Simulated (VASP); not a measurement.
# AlP: Sn into a neighbouring P vacancy, part 4 of 4

How hard is this move in AlP: Sn into a neighbouring P vacancy? Both ends are relaxed first, then a band of images between them. The start is a cell from a database of measured crystal structures.

VASP 6.6.1, plane waves and PAW; the level of theory is named at each step.

So far. Step 2 (Relax the host): The run ended after 3 ionic steps, 0.010 eV below its first step, once forces and stress met EDIFFG = -0.02. Step 3 (Relax the start): The run ended after 22 ionic steps, 2.320 eV below its first step, once the forces on the free atoms met EDIFFG = -0.05.

The database entry behind the starting cell differs from later determinations by our own check (0.1 to 0.3 % short, probably kX units), so it need not match the best structure at ambient conditions.

**4. Relax the end (continued)**

Level of this step: PBE, spin-polarised, with small moments to start from; plane waves and PAW (Sn, P, Al) (VASP).

The steps of the relaxation (22 of 24):

```
step  energy less that of the first step (eV)  largest force (eV/Å)
   1                                   0.0000                3.0340
   2                                  -0.8933                1.2757
   3                                  -1.1635                0.7363
   4                                  -1.1738                0.7472
   5                                  -1.2974                0.7105
   6                                  -1.3724                0.7158
   8                                  -1.8333                0.7850
   9                                  -0.1943                6.2233
  10                                  -1.8569                0.8108
  11                                  -1.8717                0.8710
  12                                  -1.8771                0.8382
  13                                  -1.9552                0.7570
  14                                  -1.9697                0.7271
  15                                  -2.0411                0.6044
  16                                  -2.1184                0.3294
  17                                  -2.1203                0.3008
  19                                  -2.1418                0.1476
  20                                  -2.1469                0.1130
  21                                  -2.1489                0.1084
  22                                  -2.1508                0.0597
  23                                  -2.1515                0.0681
  24                                  -2.1526                0.0450
```

The atoms that moved most (Å):

```
atom      dx      dy      dz  length
Al14  -0.431  -0.426  -0.029   0.607
Al15   0.423   0.415  -0.037   0.594
Al13  -0.229   0.261  -0.260   0.434
Al11   0.218  -0.226  -0.262   0.409
 Sn1   0.013   0.004   0.189   0.190
Al10  -0.051   0.050   0.148   0.164
Al12   0.062  -0.053   0.137   0.160
  P2  -0.081  -0.081  -0.019   0.116
```

Final coordinates:

```cif
data_structure
_symmetry_space_group_name_H-M 'P 1'
_symmetry_Int_Tables_number 1
_cell_length_a 7.7859
_cell_length_b 7.7859
_cell_length_c 7.7859
_cell_angle_alpha 60.000
_cell_angle_beta 60.000
_cell_angle_gamma 60.000
_cell_volume 333.75
loop_
_atom_site_label
_atom_site_type_symbol
_atom_site_fract_x
_atom_site_fract_y
_atom_site_fract_z
_atom_site_occupancy
Sn1 Sn 0.39032 0.39220 0.36054 1
P2 P 0.37434 0.87337 0.36416 1
P3 P 0.37405 0.87255 0.88880 1
P4 P 0.87352 0.37403 0.36414 1
P5 P 0.87269 0.37357 0.88914 1
P6 P 0.87910 0.87926 0.37106 1
P7 P 0.87870 0.87781 0.87164 1
Al8 Al 0.00169 0.00135 0.99430 1
Al9 Al 0.00202 0.00177 0.50243 1
Al10 Al 0.02586 0.50191 0.98592 1
Al11 Al 0.93098 0.51598 0.52680 1
Al12 Al 0.50277 0.02498 0.98592 1
Al13 Al 0.51547 0.93295 0.52607 1
Al14 Al 0.49631 0.49613 0.92880 1
Al15 Al 0.49762 0.49744 0.57939 1
```

This step gave:

```
electronic cycles       : 271
free energy (TOTEN)     : -74.5165 eV
energy at zero smearing : -74.5145 eV
Fermi energy            : 4.787 eV
```

The run ended after 24 ionic steps, 2.153 eV below its first step, once the forces on the free atoms met EDIFFG = -0.05.

**5. Nudged elastic band**

Images on a straight line between the ends relax across the path, while springs keep them spaced along it.

This cell carries charge +1, set by NELECT and balanced by a uniform background.

INCAR

```
SYSTEM = Al8SnP6
PREC = Normal
ENCUT = 280
EDIFF = 1E-05
NELM = 120
ISMEAR = 0
SIGMA = 0.05
LREAL = Auto
ALGO = Fast
GGA = PE
NELECT = 57
NBANDS = 51
ISPIN = 2
MAGMOM = 0.6 0 0 0 0 0 0 0 0 0.6 0 0 0 0 0.6
LWAVE = .FALSE.
LCHARG = .FALSE.
IMAGES = 3
SPRING = -5
IBRION = 3
POTIM = 0.15
NSW = 60
EDIFFG = -0.05
ISYM = 0
ISIF = 0
SMASS = 1
```

POSCAR

```
Al8SnP6
1.0
    0.0000000000      5.5054910584      5.5054910584
    5.5054910584      0.0000000000      5.5054910584
    5.5054910584      5.5054910584      0.0000000000
Sn P Al
1 6 8
Direct
    0.3919141300      0.3912968973      0.8570112316
    0.3763033842      0.8738900617      0.3870468444
    0.3764634600      0.8735611258      0.8619165836
    0.8738783501      0.3736541912      0.3866142701
    0.8730027451      0.3737880619      0.8650526911
    0.8778686265      0.8791316807      0.3710205632
    0.8808930253      0.8809552100      0.8686327935
    0.0044319476      0.0012596355      0.0015798056
    0.0042853457      0.0010155238      0.4919373120
    0.9335919793      0.5175875972      0.0237500798
    0.0191273049      0.5043749600      0.4878573519
    0.5174437569      0.9328012122      0.0244083167
    0.5018205324      0.0304580235      0.4833914670
    0.4971659023      0.4976294698      0.0780295312
    0.4982208034      0.4981513311      0.4254927184
```

KPOINTS

```
Automatic mesh
0
Gamma
2 2 2
0 0 0
```

00/POSCAR

```
Al8SnP6
1.0
    0.0000000000      5.5054910584      5.5054910584
    5.5054910584      0.0000000000      5.5054910584
    5.5054910584      5.5054910584      0.0000000000
Sn P Al
1 6 8
Direct
    0.3919141300      0.3912968973      0.8570112316
    0.3763033842      0.8738900617      0.3870468444
    0.3764634600      0.8735611258      0.8619165836
    0.8738783501      0.3736541912      0.3866142701
    0.8730027451      0.3737880619      0.8650526911
    0.8778686265      0.8791316807      0.3710205632
    0.8808930253      0.8809552100      0.8686327935
    0.0044319476      0.0012596355      0.0015798056
    0.0042853457      0.0010155238      0.4919373120
    0.9335919793      0.5175875972      0.0237500798
    0.0191273049      0.5043749600      0.4878573519
    0.5174437569      0.9328012122      0.0244083167
    0.5018205324      0.0304580235      0.4833914670
    0.4971659023      0.4976294698      0.0780295312
    0.4982208034      0.4981513311      0.4254927184
```

01/POSCAR

```
Al8SnP6
1.0
    0.0000000000      5.5054910584      5.5054910584
    5.5054910584      0.0000000000      5.5054910584
    5.5054910584      5.5054910584      0.0000000000
Sn P Al
1 6 8
Direct
    0.3915145949      0.3915226712      0.7328943564
    0.3758127218      0.8737595878      0.3813260039
    0.3758606604      0.8733073845      0.8686362222
    0.8737891714      0.3737489832      0.3809945788
    0.8729234624      0.3737335553      0.8710738381
    0.8781775165      0.8791639739      0.3710309562
    0.8803440319      0.8801685759      0.8693854486
    0.0037456435      0.0012832894     -0.0002404494
    0.0037181534      0.0012049176      0.4945601854
    0.9566579481      0.5136681958      0.0142925013
   -0.0029094229      0.5072773694      0.4975919700
    0.5137757743      0.9558470266      0.0147860588
    0.5052319653      0.0060801863      0.4940622837
    0.4969531475      0.4972551500      0.0407233073
    0.4980701868      0.4979734390      0.4639671455
```

02/POSCAR

```
Al8SnP6
1.0
    0.0000000000      5.5054910584      5.5054910584
    5.5054910584      0.0000000000      5.5054910584
    5.5054910584      5.5054910584      0.0000000000
Sn P Al
1 6 8
Direct
    0.3911150598      0.3917484450      0.6087774811
    0.3753220593      0.8736291139      0.3756051634
    0.3752578609      0.8730536432      0.8753558608
    0.8736999926      0.3738437751      0.3753748875
    0.8728441798      0.3736790487      0.8770949852
    0.8784864066      0.8791962671      0.3710413492
    0.8797950386      0.8793819418      0.8701381038
    0.0030593394      0.0013069432     -0.0020607045
    0.0031509611      0.0013943113      0.4971830588
    0.9797239168      0.5097487945      0.0048349227
   -0.0249461508      0.5101797788      0.5073265881
    0.5101077918      0.9788928410      0.0051638009
    0.5086433982     -0.0182976510      0.5047331004
    0.4967403927      0.4968808303      0.0034170834
    0.4979195702      0.4977955468      0.5024415726
```

03/POSCAR

```
Al8SnP6
1.0
    0.0000000000      5.5054910584      5.5054910584
    5.5054910584      0.0000000000      5.5054910584
    5.5054910584      5.5054910584      0.0000000000
Sn P Al
1 6 8
Direct
    0.3907155247      0.3919742188      0.4846606058
    0.3748313969      0.8734986400      0.3698843228
    0.3746550614      0.8727999018      0.8820754995
    0.8736108139      0.3739385670      0.3697551962
    0.8727648971      0.3736245421      0.8831161322
    0.8787952966      0.8792285603      0.3710517423
    0.8792460452      0.8785953078      0.8708907590
    0.0023730354      0.0013305971     -0.0038809595
    0.0025837688      0.0015837050      0.4998059323
    1.0027898856      0.5058293932     -0.0046226558
   -0.0469828786      0.5130821881      0.5170612062
    0.5064398092      1.0019386555     -0.0044584571
    0.5120548312     -0.0426754882      0.5154039172
    0.4965276379      0.4965065106     -0.0338891406
    0.4977689535      0.4976176546      0.5409159998
```

04/POSCAR

```
Al8SnP6
1.0
    0.0000000000      5.5054910584      5.5054910584
    5.5054910584      0.0000000000      5.5054910584
    5.5054910584      5.5054910584      0.0000000000
Sn P Al
1 6 8
Direct
    0.3903159896      0.3921999927      0.3605437306
    0.3743407345      0.8733681661      0.3641634823
    0.3740522618      0.8725461605      0.8887951381
    0.8735216352      0.3740333590      0.3641355049
    0.8726856144      0.3735700355      0.8891372792
    0.8791041866      0.8792608535      0.3710621353
    0.8786970518      0.8778086737      0.8716434141
    0.0016867313      0.0013542510     -0.0057012145
    0.0020165765      0.0017730988      0.5024288057
    1.0258558544      0.5019099918     -0.0140802344
   -0.0690196064      0.5159845975      0.5267958243
    0.5027718266      1.0249844699     -0.0140807150
    0.5154662641     -0.0670533254      0.5260747339
    0.4963148831      0.4961321908     -0.0711953645
    0.4976183369      0.4974397625      0.5793904269
```

PAW data sets: Sn, P and Al (PBE family, release 64).

Run with:

```
mpirun -np 3 vasp_std
```

The program printed:

```text
[banner, memory and clock lines left out]
running    3 mpi-ranks, on    1 nodes
 each image running on    1 cores
[...]
01/POSCAR found :  3 types and      15 ions
 LDA part: xc-table for (Slater+PW92), standard interpolation
[...]
00/POSCAR found :  3 types and      15 ions
[...]
04/POSCAR found :  3 types and      15 ions
|                                                                             |
|           W    W    AA    RRRRR   N    N  II  N    N   GGGG   !!!           |
|           W    W   A  A   R    R  NN   N  II  NN   N  G    G  !!!           |
|           W    W  A    A  R    R  N N  N  II  N N  N  G       !!!           |
|           W WW W  AAAAAA  RRRRR   N  N N  II  N  N N  G  GGG   !            |
|           WW  WW  A    A  R   R   N   NN  II  N   NN  G    G                |
|           W    W  A    A  R    R  N    N  II  N    N   GGGG   !!!           |
|                                                                             |
|     The distance between some ions is very small. Please check the          |
|     nearest-neighbor list in the OUTCAR file.                               |
|     I HOPE YOU KNOW WHAT YOU ARE DOING!                                     |
|                                                                             |

 POSCAR, INCAR and KPOINTS ok, starting setup
[...]
entering main loop
       N       E                     dE             d eps       ncg     rms          rms(c)
DAV:   1     0.102702083173E+03    0.10270E+03   -0.13799E+04  1632   0.535E+02
DAV:   2    -0.564984807390E+02   -0.15920E+03   -0.15027E+03  2046   0.116E+02
DAV:   3    -0.676902175447E+02   -0.11192E+02   -0.11063E+02  2120   0.297E+01
DAV:   4    -0.678826969154E+02   -0.19248E+00   -0.19221E+00  2120   0.474E+00
DAV:   5    -0.678870242052E+02   -0.43273E-02   -0.43262E-02  2181   0.684E-01BRMIX: very serious problems
 the old and the new charge density differ
 old charge density:    58.00000 new   57.00000
    0.126E+01
BRMIX: very serious problems
 the old and the new charge density differ
 old charge density:    58.00000 new   57.00000
BRMIX: very serious problems
 the old and the new charge density differ
 old charge density:    58.00000 new   57.00000
RMM:   6    -0.657220087007E+02    0.21650E+01   -0.34340E+00  1632   0.390E+00    0.758E+00
RMM:   7    -0.654809517858E+02    0.24106E+00   -0.17257E+00  1632   0.304E+00    0.403E+00
RMM:   8    -0.654776796428E+02    0.32721E-02   -0.17181E-01  1632   0.132E+00    0.154E+00
RMM:   9    -0.654758550638E+02    0.18246E-02   -0.38375E-02  1632   0.681E-01    0.530E-01
[...]
RMM:  13    -0.654766649303E+02   -0.28550E-04   -0.20791E-04  1657   0.521E-02    0.474E-02
RMM:  14    -0.654766753419E+02   -0.10412E-04   -0.58406E-05  1586   0.263E-02    0.276E-02
RMM:  15    -0.654766770072E+02   -0.16652E-05   -0.14080E-05  1202   0.131E-02
   1 F= -.65476677E+02 E0= -.65475022E+02  d E =-.654767E+02  mag=     0.1995
[... from here on, the cycles between the ionic steps are left out ...]
   2 F= -.73658214E+02 E0= -.73656093E+02  d E =-.818154E+01  mag=     0.1830
   6 F= -.73239177E+02 E0= -.73234232E+02  d E =-.381793E-01  mag=     0.1854
  11 F= -.73528092E+02 E0= -.73522621E+02  d E =-.418474E-01  mag=     0.1118
  16 F= -.73663623E+02 E0= -.73661224E+02  d E =-.206178E-01  mag=     0.0000
  21 F= -.73732327E+02 E0= -.73730511E+02  d E =-.107944E-01  mag=    -0.0000
  26 F= -.73778177E+02 E0= -.73774722E+02  d E =-.849514E-02  mag=    -0.0000
  31 F= -.73817657E+02 E0= -.73813748E+02  d E =-.753744E-02  mag=    -0.0000
  36 F= -.73851276E+02 E0= -.73848163E+02  d E =-.610472E-02  mag=    -0.0000
  41 F= -.73876809E+02 E0= -.73874506E+02  d E =-.441302E-02  mag=    -0.0000
  46 F= -.73894324E+02 E0= -.73892432E+02  d E =-.304721E-02  mag=    -0.0000
  51 F= -.73908139E+02 E0= -.73906480E+02  d E =-.270047E-02  mag=    -0.0000
  56 F= -.73922325E+02 E0= -.73920840E+02  d E =-.298028E-02  mag=    -0.0000
  59 F= -.73931980E+02 E0= -.73930582E+02  d E =-.335771E-02  mag=    -0.0000
  60 F= -.73935477E+02 E0= -.73934110E+02  d E =-.349717E-02  mag=    -0.0000
damped:  g(F)=  0.127E+00 g(S)=  0.000E+00 dE (1.order)=-0.272E+00
```

The job ended after 11 min (3 MPI ranks of Intel Xeon 6975P-C (Granite Rapids), shared host; peak memory 0.7 GiB).

From OUTCAR (step 5):

```text
 ion  position               nearest neighbor table
   1  0.392  0.392  0.733-  15 1.72  10 2.93  12 2.94   4 3.35   2 3.35  14 3.42
   2  0.376  0.874  0.381-  12 2.35   9 2.37  13 2.38  15 2.41   1 3.35
   3  0.376  0.873  0.869-  12 2.35   8 2.37  13 2.38  14 2.42
   4  0.874  0.374  0.381-  10 2.35   9 2.37  11 2.37  15 2.41   1 3.35
   5  0.873  0.374  0.871-  10 2.35   8 2.37  11 2.38  14 2.41
   6  0.878  0.879  0.371-   9 2.36   8 2.36  11 2.36  13 2.37
   7  0.880  0.880  0.869-  10 2.35  12 2.35   9 2.38   8 2.38
   8  0.004  0.001  1.000-   6 2.36   3 2.37   5 2.37   7 2.38
   9  0.004  0.001  0.495-   6 2.36   2 2.37   4 2.37   7 2.38
  10  0.957  0.514  0.014-   4 2.35   5 2.35   7 2.35   1 2.93
  11  0.997  0.507  0.498-   6 2.36   4 2.37   5 2.38
  12  0.514  0.956  0.015-   2 2.35   3 2.35   7 2.35   1 2.94
  13  0.505  0.006  0.494-   6 2.37   2 2.38   3 2.38
  14  0.497  0.497  0.041-   5 2.41   3 2.42  15 3.30   1 3.42
  15  0.498  0.498  0.464-   1 1.72   4 2.41   2 2.41  14 3.30

  tangential force (eV/A)        -0.196853
  left and right image   2.119203  2.099223 A

  tangential force (eV/A)        -0.152070
  left and right image   2.118327  2.075539 A

 spin component 1
 k-point     1 :       0.0000    0.0000    0.0000
  band No.  band energies     occupation
    ...
     24       3.4766      1.00000
     25       3.4841      1.00000
     26       3.6337      1.00000
     27       4.3424      1.00000
     28       4.5209      1.00000
     29       4.8070      0.00202
     30       5.0677      0.00000
     31       6.0533      0.00000
     32       6.3108      0.00000
     33       6.3595      0.00000
    ...

 k-point     2 :       0.5000    0.0000    0.0000
  band No.  band energies     occupation
    ...
     25       3.4118      1.00000
     26       3.4897      1.00000
     27       3.5176      1.00000
     28       4.0996      1.00000
     29       4.2858      1.00000
     30       5.0913      0.00000
     31       5.8886      0.00000
     32       6.4612      0.00000
     33       6.7267      0.00000
     34       6.7789      0.00000
    ...

 POSITION                                       TOTAL-FORCE (eV/Angst)
 -----------------------------------------------------------------------------------
      5.68233      5.68215      3.78680         0.134892      0.137118      0.032523
      6.95165      3.97959      7.09434        -0.010082     -0.034063      0.073814
      9.51009      6.88303      6.67545        -0.036624     -0.039321     -0.057808
      3.98400      6.95161      7.08993        -0.035874     -0.011880      0.074375
      6.88420      9.51742      6.67734        -0.040962     -0.039697     -0.054997
      6.88085      6.87930      9.64992         0.009933      0.009040     -0.003183
      9.59622      9.59651      9.62497        -0.040327     -0.040532      0.007026
      5.47970      5.48243     -0.05545        -0.007531     -0.010219     -0.052367
      2.73166      2.73249      0.00017        -0.017966     -0.018831      0.056889
      2.66392      5.36918      8.23235        -0.018560     -0.110862     -0.061418
      5.56833      8.27242      8.25569        -0.016394      0.020604      0.022968
      5.36313      2.66110      8.22983        -0.109514     -0.017434     -0.061560
      2.77093      5.56124      2.75597         0.020039     -0.013050      0.019278
      3.00600      3.00848      5.19215         0.140970      0.141869      0.027422
      5.02189      5.01830      6.19334         0.028000      0.027257     -0.022961
 -----------------------------------------------------------------------------------
    total drift:                               -0.042224     -0.039715      0.002740

  FREE ENERGIE OF THE ION-ELECTRON SYSTEM (eV)
  ---------------------------------------------------
  free  energy   TOTEN  =       -73.9354767827 eV

  energy  without entropy=      -73.9327430252  energy(sigma->0) =      -73.93410990

  tangential force (eV/A)        -0.113480
  left and right image   2.116695  2.055705 A

[... 5 parts as in an earlier step ...]

[... 11 further parts left out ...]
[key lines of the parts left out:]
E-fermi :   4.7053
```

CONTCAR:

```
Al8SnP6
   1.00000000000000
     0.0000000000000000    5.5054910583999996    5.5054910583999996
     5.5054910583999996    0.0000000000000000    5.5054910583999996
     5.5054910583999996    5.5054910583999996    0.0000000000000000
  Sn              P               Al
     1     6     8
Direct
     0.3438943773086421    0.3439275854897236    0.6881936780829423
     0.3743791771175859    0.9142140046206133    0.3484613071309393
     0.3676685976129491    0.8448387112116932    0.8825438379488174
     0.9134096212028973    0.3743828270168580    0.3492583338435493
     0.8455702799492149    0.3672799613021267    0.8831438906637226
     0.8762492645942426    0.8765316729331217    0.3732844374885766
     0.8741514488907659    0.8740979623219394    0.8689286303130979
    -0.0047874433696264   -0.0052835016847936    1.0005989337700087
     0.0000909430908981   -0.0000596183437993    0.4962293519329306
     0.9933374206292158    0.5019614193928466   -0.0180962957047234
     0.9953506986641019    0.5041876254257527    0.5072262007368001
     0.5020261479007730    0.9928146944124636   -0.0186728965263889
     0.5037042659234344   -0.0031189773502616    0.5064214307916660
     0.4717683382340152    0.4713177977532694    0.0746822434582641
     0.5621430335715228    0.5627950079815731    0.3493651733365881
```

The band used up its steps before its forces met the threshold, so no barrier is taken from it.

**6. Outcome**

```
result : none
```

The session ends without its result: «nudged elastic band» at charge +1 used up its steps.

[Lines on the potential files, build, host, timing and source positions are cut from VASP's logs without a mark.]

[Logs are printed without paths, hosts, clocks, repeated set-up lines and the standing remarks that a program may print on its own settings, such as how far it seeks lower states.]

[Hosts, paths, dates, database ids (printed as entryN), source tags and the programs' standing remarks are cut or masked in the printed files.]

[Runs that stopped without an error message from VASP are left out.]
